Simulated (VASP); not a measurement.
# NbRh: band structure with BLYP

NbRh:

```
Rh Nb
1.0
     2.84200    0.00000    0.00000
     0.00000    2.84200    0.00000
     0.00000    0.00000    3.80900
Rh Nb
1 1
Cartesian
  1.4210 1.4210 1.9045
  0.0000 0.0000 0.0000
```

| Item | Value |
| --- | --- |
| Program | VASP 6.6.1 |
| Task | band structure |
| Functional | BLYP |
| Potentials or basis | VASP PAW PBE potentials, release 64 (Rh_pv, Nb_sv) |
| Cutoff | 520 eV |
| k mesh | 9 × 9 × 7 |
| Occupations | fermi-dirac, width 0.05 eV |
| Spin | no spin polarisation |
| Further INCAR settings | ALGO = Normal; EDIFF = 1e-07; NBANDS = 21 |

```yaml
Band_gap_along_the_path: none (metal or under the smearing width)
```

Levels at the corners of the path, in eV from the Fermi level:
```tsv
point	band 11	band 12	band 13	band 14	band 15	band 16	band 17	band 18
Γ	-2.32	-2.32	-1.00	-0.77	1.15	4.06	4.06	4.29
X	-2.82	-1.87	-1.58	-1.43	-1.36	1.20	2.63	2.71
X	-2.82	-1.87	-1.58	-1.43	-1.36	1.20	2.63	2.71
M	-4.92	0.51	1.36	3.58	3.58	3.63	3.63	3.78
M	-4.92	0.51	1.36	3.58	3.58	3.63	3.63	3.78
Γ	-2.32	-2.32	-1.00	-0.77	1.15	4.06	4.06	4.29
Γ	-2.32	-2.32	-1.00	-0.77	1.15	4.06	4.06	4.29
Z	-2.50	-1.58	-1.58	-1.45	-0.60	1.31	1.85	1.85
Z	-2.50	-1.58	-1.58	-1.45	-0.60	1.31	1.85	1.85
R	-2.44	-2.43	-0.47	0.98	1.34	1.88	3.13	4.04
R	-2.44	-2.43	-0.47	0.98	1.34	1.88	3.13	4.04
A	-3.19	-1.89	-1.89	-1.34	0.52	2.68	5.86	8.64
A	-3.19	-1.89	-1.89	-1.34	0.52	2.68	5.86	8.64
Z	-2.50	-1.58	-1.58	-1.45	-0.60	1.31	1.85	1.85
X	-2.82	-1.87	-1.58	-1.43	-1.36	1.20	2.63	2.71
R	-2.44	-2.43	-0.47	0.98	1.34	1.88	3.13	4.04
M	-4.92	0.51	1.36	3.58	3.58	3.63	3.63	3.78
A	-3.19	-1.89	-1.89	-1.34	0.52	2.68	5.86	8.64
```

Wall time 46 s on 1 thread of Intel(R) Xeon(R) 6975P-C (Granite Rapids) (shared host), peak memory 0.22 GiB.

Caveat: the log is that of the step along the path at fixed density, whose energy, stress, charges and moments have no meaning.
